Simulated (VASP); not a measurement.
# Band-edge properties of BN, part 5 of 8

Wanted: where the band edges of BN lie, how heavy the carriers are and how strain moves the gap. The start is a cell from a database of measured crystal structures.

VASP 6.6.1, plane waves and PAW; the level of theory is named at each step.

So far, least gap on mesh and path (eV): step 3 (bands on a dense mesh) 4.12; step 6 (k-mesh 12×12×4, points per path segment 16) 4.12; step 8 (k-mesh 12×12×4, points per path segment 16, strain hydrostatic …) 4.14.

The database entry behind the starting cell differs from later determinations by our own check (about 0.3 % short, minor phase), so it need not match the best structure at ambient conditions.

## 11. Strained cell, atoms relaxed, strain along x -0.5 %

Level of this step: PBEsol; plane waves and PAW (B, N) (VASP).

Input file INCAR:

```
SYSTEM = BN
PREC = Accurate
ENCUT = 520
EDIFF = 1E-06
NELM = 100
ISMEAR = 0
SIGMA = 0.02
LREAL = .FALSE.
ALGO = Normal
GGA = PS
NBANDS = 14
LORBIT = 11
LWAVE = .FALSE.
LCHARG = .FALSE.
KPAR = 4
IBRION = 2
NSW = 30
ISIF = 2
EDIFFG = -0.003
```

Input file POSCAR:

```
BN
1.0
    2.4857488000      0.0000000000      0.0000000000
   -1.2428744000      2.1635390000      0.0000000000
    0.0000000000      0.0000000000      6.6357000000
B N
2 2
Direct
    0.3333330000      0.6666670000      0.2500000000
    0.6666670000      0.3333330000      0.7500000000
    0.3333330000      0.6666670000      0.7500000000
    0.6666670000      0.3333330000      0.2500000000
```

Input file KPOINTS:

```
Automatic mesh
0
Gamma
12 12 4
0 0 0
```

Potentials, in the order of the species: B and N (PBE family, release 64).

Launch:

```bash
$ mpirun -np 4 vasp_std
```

What it wrote:

```text
[... set-up lines as in an earlier step ...]
 entering main loop
       N       E                     dE             d eps       ncg     rms          rms(c)
DAV:   1     0.545114810478E+02    0.54511E+02   -0.81235E+03  3620   0.105E+03
DAV:   2    -0.363584106479E+02   -0.90870E+02   -0.82630E+02  5192   0.241E+02
DAV:   3    -0.400562235172E+02   -0.36978E+01   -0.36775E+01  4668   0.496E+01
DAV:   4    -0.400855385082E+02   -0.29315E-01   -0.29301E-01  4290   0.487E+00
[...]
DAV:  11    -0.365466898593E+02   -0.76264E-04   -0.68362E-05  4482   0.704E-02    0.204E-02
DAV:  12    -0.365466957282E+02   -0.58688E-05   -0.19120E-05  3870   0.329E-02    0.215E-03
DAV:  13    -0.365466957852E+02   -0.57016E-07   -0.53961E-07  3690   0.610E-03
   1 F= -.36546696E+02 E0= -.36546696E+02  d E =-.365467E+02
[...]
N       E                     dE             d eps       ncg     rms          rms(c)
DAV:   1    -0.365456451009E+02    0.10506E-02   -0.13429E-01  4302   0.303E+00    0.104E-01
DAV:   2    -0.365457008929E+02   -0.55792E-04   -0.22648E-03  4314   0.422E-01    0.617E-02
DAV:   3    -0.365456112439E+02    0.89649E-04   -0.10721E-04  4562   0.109E-01    0.199E-02
DAV:   4    -0.365456083814E+02    0.28625E-05   -0.46513E-05  4456   0.539E-02    0.669E-03
DAV:   5    -0.365456083549E+02    0.26532E-07   -0.23308E-06  3462   0.137E-02
   2 F= -.36545608E+02 E0= -.36545608E+02  d E =0.108743E-02
 trial-energy change:    0.001087  1 .order    0.001097   -0.000994    0.003189
 step:   0.2403(harm=  0.2377)  dis= 0.00084  next Energy=   -36.546815 (dE=-0.120E-03)
[...]
N       E                     dE             d eps       ncg     rms          rms(c)
DAV:   1    -0.365468402855E+02   -0.12319E-02   -0.77581E-02  4290   0.231E+00    0.791E-02
DAV:   2    -0.365468698179E+02   -0.29532E-04   -0.13061E-03  4326   0.322E-01    0.474E-02
DAV:   3    -0.365468163014E+02    0.53517E-04   -0.64972E-05  4496   0.847E-02    0.146E-02
DAV:   4    -0.365468151959E+02    0.11055E-05   -0.27000E-05  4480   0.404E-02    0.510E-03
DAV:   5    -0.365468151581E+02    0.37792E-07   -0.11442E-06  2384   0.988E-03
   3 F= -.36546815E+02 E0= -.36546815E+02  d E =-.119373E-03
[...]
reached required accuracy - stopping structural energy minimisation
```

Elapsed: 30 s, on 4 MPI ranks of AMD EPYC 7R43, shared host; peak memory 0.58 GiB; 1.7 min of CPU time.

OUTCAR, selected parts (step 11):

```text
  Total        1.7696361      1.0016315      0.1805199      0.0000000      0.0000000      0.0000000
  in kB       79.4485247     44.9686500      8.1045141      0.0000000      0.0000000      0.0000000
  external PRESSURE =      44.1738963 kB  Pullay stress =       0.0000000 kB

 POSITION                                       TOTAL-FORCE (eV/Angst)
 -----------------------------------------------------------------------------------
     -0.00000      1.44319      1.65892         0.000000     -0.000257     -0.000000
      1.24288      0.72035      4.97677         0.000000      0.000257      0.000000
     -0.00000      1.44320      4.97677        -0.000000      0.000953      0.000000
      1.24288      0.72034      1.65892        -0.000000     -0.000953     -0.000000
 -----------------------------------------------------------------------------------
    total drift:                                0.000000      0.000000      0.000000

  FREE ENERGIE OF THE ION-ELECTRON SYSTEM (eV)
  ---------------------------------------------------
  free  energy   TOTEN  =       -36.5468151581 eV

  energy  without entropy=      -36.5468151581  energy(sigma->0) =      -36.54681516

[... 1 part as in an earlier step ...]

[... 3 further parts left out ...]
[key lines of the parts left out:]
E-fermi :   2.4126
```

The run keeps the 8 symmetry operations of its start, so it cannot find a distortion of lower symmetry.

Hardly anything moved in the relaxation; the energy changed by under 0.2 meV an atom.

## 12. Bands of the strained cell, strain along x -0.5 %

INCAR: that of step 11 with these lines changed.

```diff
@@ -10,3 +10,3 @@
 GGA = PS
-NBANDS = 14
+NBANDS = 22
 LORBIT = 11
@@ -15,5 +15,2 @@
 KPAR = 4
-IBRION = 2
-NSW = 30
 ISIF = 2
-EDIFFG = -0.003
```

Input file POSCAR:

```
BN
1.0
    2.4857488000      0.0000000000      0.0000000000
   -1.2428744000      2.1635390000      0.0000000000
    0.0000000000      0.0000000000      6.6357000000
B N
2 2
Direct
    0.3335241368      0.6670492736      0.2500000000
    0.6664758632      0.3329507264      0.7500000000
    0.3335264207      0.6670538415      0.7500000000
    0.6664735793      0.3329461585      0.2500000000
```

KPOINTS is that of step 11.

Input file KPOINTS_OPT:

```
Line mode
16
Line-mode
Reciprocal
  0.00000000   0.00000000   0.00000000 GAMMA
 -0.66500421   0.33250211   0.00000000 X

 -0.66500421   0.33250211   0.00000000 X
 -0.50000000   0.00000000   0.00000000 S

 -0.50000000   0.00000000   0.00000000 S
 -0.50000000   0.00000000   0.50000000 R

 -0.50000000   0.00000000   0.50000000 R
 -0.66500421   0.33250211   0.50000000 A

 -0.66500421   0.33250211   0.50000000 A
  0.00000000   0.00000000   0.50000000 Z

  0.00000000   0.00000000   0.50000000 Z
  0.00000000   0.00000000   0.00000000 GAMMA

  0.00000000   0.00000000   0.00000000 GAMMA
  0.00000000  -0.50000000   0.00000000 Y

  0.00000000  -0.50000000   0.00000000 Y
 -0.33499579  -0.33250211   0.00000000 X1

 -0.33499579  -0.33250211   0.00000000 X1
 -0.33499579  -0.33250211   0.50000000 A1

 -0.33499579  -0.33250211   0.50000000 A1
  0.00000000  -0.50000000   0.50000000 T

  0.00000000  -0.50000000   0.50000000 T
  0.00000000  -0.50000000   0.00000000 Y

  0.00000000   0.00000000   0.50000000 Z
  0.00000000  -0.50000000   0.50000000 T
```

Launch:

```bash
$ mpirun -np 4 vasp_std
```

What it wrote:

```text
[... set-up lines as in an earlier step ...]
 entering main loop
       N       E                     dE             d eps       ncg     rms          rms(c)
DAV:   1     0.431416270009E+02    0.43142E+02   -0.74629E+03  5676   0.673E+02
DAV:   2    -0.373348332237E+02   -0.80476E+02   -0.74813E+02  7206   0.185E+02
DAV:   3    -0.400741291517E+02   -0.27393E+01   -0.27198E+01  7142   0.301E+01
DAV:   4    -0.400857625337E+02   -0.11633E-01   -0.11633E-01  6262   0.221E+00
[...]
DAV:  11    -0.365467934873E+02   -0.19278E-04   -0.32092E-05  6840   0.395E-02    0.169E-02
DAV:  12    -0.365468148158E+02   -0.21328E-04   -0.22837E-05  6120   0.238E-02    0.260E-03
DAV:  13    -0.365468151186E+02   -0.30282E-06   -0.26056E-07  6072   0.333E-03
   1 F= -.36546815E+02 E0= -.36546815E+02  d E =-.412650E-11
 Start KPOINTS_OPT (optional k-point list driver)
k-point batch [1-129\192]
       N       E                     dE             ncg
DAV:   1     0.130219652486E+03   -0.74271E+05     5676
DAV:   2    -0.952502917152E+04   -0.96552E+04     7222
DAV:   3    -0.983196617041E+04   -0.30694E+03     7236
DAV:   4    -0.983299826583E+04   -0.10321E+01     6138
DAV:   5    -0.983300181573E+04   -0.35499E-02     6940
DAV:   6    -0.983300183534E+04   -0.19607E-04     6504
DAV:   7    -0.983300183547E+04   -0.12813E-06     5794
k-point batch [130-192\192]
       N       E                     dE             ncg
DAV:   1     0.284674127450E+05   -0.44795E+05     2772
DAV:   2     0.239100461929E+05   -0.45574E+04     3448
DAV:   3     0.237630428889E+05   -0.14700E+03     3552
DAV:   4     0.237625222398E+05   -0.52065E+00     2996
DAV:   5     0.237625204561E+05   -0.17837E-02     3368
DAV:   6     0.237625204466E+05   -0.95715E-05     3222
DAV:   7     0.237625204465E+05   -0.66320E-07     2786
```

It took 44 s on 4 MPI ranks; peak memory 0.83 GiB; 2.6 min of CPU time.

From OUTCAR (step 12):

```text
  Total        1.7703864      1.0039749      0.1829019      0.0000000     -0.0000000      0.0000000
  in kB       79.4822106     45.0738558      8.2114554      0.0000000     -0.0000000      0.0000000
  external PRESSURE =      44.2558406 kB  Pullay stress =       0.0000000 kB

 POSITION                                       TOTAL-FORCE (eV/Angst)
 -----------------------------------------------------------------------------------
     -0.00000      1.44319      1.65892         0.000000     -0.000487      0.000000
      1.24288      0.72035      4.97677        -0.000000      0.000487      0.000000
     -0.00000      1.44320      4.97677        -0.000000      0.000288      0.000000
      1.24288      0.72034      1.65892         0.000000     -0.000288      0.000000
 -----------------------------------------------------------------------------------
    total drift:                               -0.000615      0.000356     -0.000143

  FREE ENERGIE OF THE ION-ELECTRON SYSTEM (eV)
  ---------------------------------------------------
  free  energy   TOTEN  =       -36.5468151186 eV

  energy  without entropy=      -36.5468151186  energy(sigma->0) =      -36.54681512

[... 1 part as in an earlier step ...]

[... 2 further parts left out ...]
[key lines of the parts left out:]
E-fermi :   2.3356
```

Within 0.02 Å the cell has space group P6_3/mmc; at a tight tolerance a small distortion makes it Cmcm.

Electronic bands along the path, in eV, zero at the valence-band top; v1 is the highest filled band, c1 the lowest empty one:

```tsv
point	v4	v3	v2	v1	c1	c2	c3	c4
Γ	-1.35	-1.32	-1.29	-1.25	5.02	10.19	11.56	11.63
0.47 of the way	-4.49	-3.69	-3.64	-2.55	7.24	8.67	8.91	11.99
X	-7.17	-7.17	-0.13	-0.13	4.78	4.78	10.51	13.17
0.47 of the way	-5.72	-5.64	-1.01	-0.18	4.43	5.37	11.35	12.21
S	-4.22	-4.15	-1.51	-0.48	4.15	5.57	9.50	9.95
0.47 of the way	-4.21	-4.16	-1.37	-0.60	4.23	5.28	9.66	9.96
R	-4.19	-4.19	-0.97	-0.97	4.63	4.63	9.92	9.92
0.47 of the way	-5.39	-5.39	-0.64	-0.64	4.69	4.69	11.68	11.68
A	-7.18	-7.18	-0.04	-0.04	4.55	4.55	11.75	11.75
0.47 of the way	-4.22	-4.22	-3.07	-3.07	7.68	7.68	10.84	10.84
Z	-1.34	-1.34	-1.27	-1.27	7.44	7.44	11.63	11.63
0.47 of the way	-1.35	-1.32	-1.28	-1.26	5.83	9.18	11.58	11.65
Γ	-1.35	-1.32	-1.29	-1.25	5.02	10.19	11.56	11.63
0.53 of the way	-4.54	-3.07	-3.02	-2.59	7.09	8.40	8.95	10.64
Y	-4.13	-4.06	-1.55	-0.51	4.10	5.55	9.61	10.12
0.47 of the way	-5.37	-5.30	-1.15	-0.26	4.35	5.42	11.10	11.96
X1	-7.17	-7.17	-0.13	-0.13	4.78	4.78	10.51	13.17
0.47 of the way	-7.18	-7.18	-0.09	-0.09	4.68	4.68	10.80	13.12
A1	-7.18	-7.18	-0.04	-0.04	4.55	4.55	11.75	11.75
0.47 of the way	-5.64	-5.64	-0.58	-0.58	4.68	4.68	12.27	12.27
T	-4.10	-4.10	-1.01	-1.01	4.59	4.59	10.06	10.06
0.53 of the way	-4.12	-4.07	-1.41	-0.63	4.18	5.25	9.79	10.13
Y	-4.13	-4.06	-1.55	-0.51	4.10	5.55	9.61	10.12
jump to Z	-1.34	-1.34	-1.27	-1.27	7.44	7.44	11.63	11.63
0.53 of the way	-3.65	-3.65	-3.05	-3.05	7.97	7.97	10.23	10.23
T	-4.10	-4.10	-1.01	-1.01	4.59	4.59	10.06	10.06
```

Of the projections kept (B, N), the largest for each band there; the rest of the weight can lie on other orbitals:

```tsv
point	v4	v3	v2	v1	c1	c2	c3	c4
Γ	N 0.70	N 0.70	N 0.70	N 0.70	N 1.00	N 0.97	B 0.82	B 0.82
X	B 0.53	B 0.52	N 0.99	N 0.99	B 0.94	B 0.94	-	N 0.80
S	N 0.59	N 0.59	N 0.82	N 0.93	B 0.99	B 0.72	B 0.53	B 0.72
R	N 0.59	N 0.59	N 0.87	N 0.87	B 0.85	B 0.85	B 0.67	B 0.67
A	B 0.53	B 0.53	N 1.00	N 1.00	B 1.00	B 1.00	N 0.85	N 0.85
Z	N 0.70	N 0.70	N 0.70	N 0.70	N 0.97	N 0.97	B 0.82	B 0.82
```

The electronic bands as a text plot (rows in eV, shown from -8.0 to 9.9 only; labels by their first letter):

```
    9.5 |  ++ +     ++++             +  ++  ++          ++
    8.8 |                           +    + +
    8.0 |    +                 +++        +                +++
    7.3 |                         ++      +               +   +
    6.6 |  ++ +               +     +    + +
    5.8 | +    +   +++                  +   +++          +     +
    5.1 |+     ++++   +  +  ++       +++   +   +++      +       +
    4.3 |         +++++++ ++                +++++ ++++++++
    3.6 |
    2.8 |
    2.1 |
    1.3 |
    0.6 |
   -0.2 |      *******    ***                ********    *
   -0.9 |     *   **  ****   *     ***     **  *     ****       *
   -1.7 |**    *    ***       *   ******    ***         ****   *
   -2.4 | ** **                  *     *****               ** *
   -3.1 |  **                  ***      ***                 **
   -3.9 |*** *       ***       **     *** ****         ***   ****
   -4.6 |   *       *   *       **  **   *    *       *     *
   -5.4 |  *  *    *     *    *   **    *            *    ** *
   -6.1 |**  * *  *          * *    ****  *    *
   -6.9 |     * **        *** *                 *****         *
   -7.6 |      *             *                   *
         Γ       X   S R   A       Z  Γ      Y   X A   TY|Z     T
```

## 13. Strained cell, atoms relaxed, strain along x 0.5 %

INCAR: that of step 12 with these lines changed.

```diff
@@ -10,3 +10,3 @@
 GGA = PS
-NBANDS = 22
+NBANDS = 14
 LORBIT = 11
@@ -15,2 +15,5 @@
 KPAR = 4
+IBRION = 2
+NSW = 30
 ISIF = 2
+EDIFFG = -0.003
```

Input file POSCAR:

```
BN
1.0
    2.5107312000      0.0000000000      0.0000000000
   -1.2553656000      2.1635390000      0.0000000000
    0.0000000000      0.0000000000      6.6357000000
B N
2 2
Direct
    0.3333330000      0.6666670000      0.2500000000
    0.6666670000      0.3333330000      0.7500000000
    0.3333330000      0.6666670000      0.7500000000
    0.6666670000      0.3333330000      0.2500000000
```

KPOINTS is that of step 12.

Launch:

```bash
$ mpirun -np 4 vasp_std
```

What it wrote:

```text
[... set-up lines as in an earlier step ...]
 entering main loop
       N       E                     dE             d eps       ncg     rms          rms(c)
DAV:   1     0.552411374340E+02    0.55241E+02   -0.81950E+03  3628   0.106E+03
DAV:   2    -0.360511993145E+02   -0.91292E+02   -0.82750E+02  5130   0.241E+02
DAV:   3    -0.399588848056E+02   -0.39077E+01   -0.38840E+01  4728   0.503E+01
DAV:   4    -0.399898933008E+02   -0.31008E-01   -0.30998E-01  4242   0.497E+00
[...]
DAV:  11    -0.365547233808E+02   -0.76793E-04   -0.70210E-05  4506   0.712E-02    0.198E-02
DAV:  12    -0.365547283910E+02   -0.50102E-05   -0.18845E-05  3816   0.329E-02    0.224E-03
DAV:  13    -0.365547284535E+02   -0.62513E-07   -0.56508E-07  3726   0.617E-03
   1 F= -.36554728E+02 E0= -.36554728E+02  d E =-.365547E+02
[...]
N       E                     dE             d eps       ncg     rms          rms(c)
DAV:   1    -0.365538596545E+02    0.86874E-03   -0.11722E-01  4350   0.283E+00    0.944E-02
DAV:   2    -0.365539172945E+02   -0.57640E-04   -0.19731E-03  4308   0.392E-01    0.565E-02
DAV:   3    -0.365538422048E+02    0.75090E-04   -0.88642E-05  4604   0.987E-02    0.183E-02
DAV:   4    -0.365538398713E+02    0.23335E-05   -0.39141E-05  4498   0.493E-02    0.602E-03
DAV:   5    -0.365538398306E+02    0.40754E-07   -0.20395E-06  3376   0.129E-02
   2 F= -.36553840E+02 E0= -.36553840E+02  d E =0.888623E-03
 trial-energy change:    0.000889  1 .order    0.000884   -0.000872    0.002641
 step:   0.2469(harm=  0.2482)  dis= 0.00081  next Energy=   -36.554836 (dE=-0.108E-03)
[...]
N       E                     dE             d eps       ncg     rms          rms(c)
DAV:   1    -0.365548505553E+02   -0.10107E-02   -0.66442E-02  4344   0.213E+00    0.718E-02
DAV:   2    -0.365548803561E+02   -0.29801E-04   -0.11123E-03  4314   0.294E-01    0.428E-02
DAV:   3    -0.365548373531E+02    0.43003E-04   -0.51392E-05  4562   0.749E-02    0.140E-02
DAV:   4    -0.365548358840E+02    0.14691E-05   -0.22496E-05  4484   0.375E-02    0.466E-03
DAV:   5    -0.365548358636E+02    0.20413E-07   -0.11137E-06  2338   0.972E-03
   3 F= -.36554836E+02 E0= -.36554836E+02  d E =-.107410E-03
[...]
reached required accuracy - stopping structural energy minimisation
```

Wall time 30 s (4 MPI ranks); peak memory 0.62 GiB.

From OUTCAR (step 13):

```text
  Total       -0.2267005      0.5314400      0.1762167      0.0000000     -0.0000000      0.0000000
  in kB      -10.0765404     23.6218066      7.8325981      0.0000000     -0.0000000      0.0000000
  external PRESSURE =       7.1259548 kB  Pullay stress =       0.0000000 kB

 POSITION                                       TOTAL-FORCE (eV/Angst)
 -----------------------------------------------------------------------------------
     -0.00000      1.44156      1.65892        -0.000000      0.000286      0.000000
      1.25537      0.72197      4.97677         0.000000     -0.000286      0.000000
     -0.00000      1.44155      4.97677         0.000000     -0.000950      0.000000
      1.25537      0.72198      1.65892         0.000000      0.000950      0.000000
 -----------------------------------------------------------------------------------
    total drift:                               -0.000622      0.000361     -0.000144

  FREE ENERGIE OF THE ION-ELECTRON SYSTEM (eV)
  ---------------------------------------------------
  free  energy   TOTEN  =       -36.5548358636 eV

  energy  without entropy=      -36.5548358636  energy(sigma->0) =      -36.55483586

[... 2 parts as in an earlier step ...]

[... 2 further parts left out ...]
[key lines of the parts left out:]
E-fermi :   2.3387
```

Hardly anything moved in the relaxation; the energy changed by under 0.2 meV an atom.

(Continued in part 6 of 8.)

[Lines on the potential files, build, host, timing and source positions are cut from VASP's logs without a mark.]

[Logs are printed without paths, hosts, clocks, repeated set-up lines and the standing remarks that a program may print on its own settings, such as how far it seeks lower states.]

[Hosts, paths, dates, database ids (printed as entryN), source tags and the programs' standing remarks are cut or masked in the printed files.]

[In band tables of VASP the shares of atoms and orbitals are scaled to a sum of 1 inside the atoms' spheres.]
